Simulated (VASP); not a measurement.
Write the native input for VASP 6.6.1 that does the following.

| Quantity | Value |
| --- | --- |
| Task | single point |
| Functional | PBEsol |
| Potentials or basis | VASP PAW PBE potentials, release 64 (Te, As) |
| Cutoff | 520 eV |
| k mesh | 8 × 8 × 8 |
| Occupations | gaussian, width 0.05 eV |
| Spin | no spin polarisation |
| Further INCAR settings | ALGO = Normal; EDIFF = 1e-06; NBANDS = 12 |

The structure of TeAs lies in POSCAR:

```
TeAs
1.0
    0.0000000000      2.9676670000      2.9676670000
    2.9676670000      0.0000000000      2.9676670000
    2.9676670000      2.9676670000      0.0000000000
Te As
1 1
Cartesian
    2.9676670000      2.9676670000      2.9676670000
    0.0000000000      0.0000000000      0.0000000000
```

The cell comes from a database or a generator and needn't be the stable form of this composition.

One way to write it, as run:

INCAR

```
SYSTEM = TeAs
ALGO = Normal
EDIFF = 1E-6
ENCUT = 520
GGA = PS
ISIF = 2
ISMEAR = 0
LASPH = .True.
LCHARG = .False.
LREAL = .False.
LWAVE = .False.
NBANDS = 12
NELM = 80
PREC = Accurate
SIGMA = 0.05
```

KPOINTS

```
k-points
0
Gamma
  8 8 8
  0 0 0
```

Potentials or basis: VASP PAW PBE potentials, release 64 (Te, As).

Launch:

```sh
$ cat potpaw_PBE.64/Te/POTCAR potpaw_PBE.64/As/POTCAR > POTCAR
$ mpirun -np 1 vasp_std > vasp.out
```

Results of the run:

| Property | Result |
| --- | --- |
| Pressure | -2.7 GPa |
| Band gap on the k mesh | none (metal or under the smearing width) |

Caveat: the PAW data sets were made with another functional, which shifts forces and pressure a little.

Run time: 8.1 s on 1 thread of AMD EPYC 9R14 (Zen 4), with other jobs on the host, peak memory 0.15 GiB.
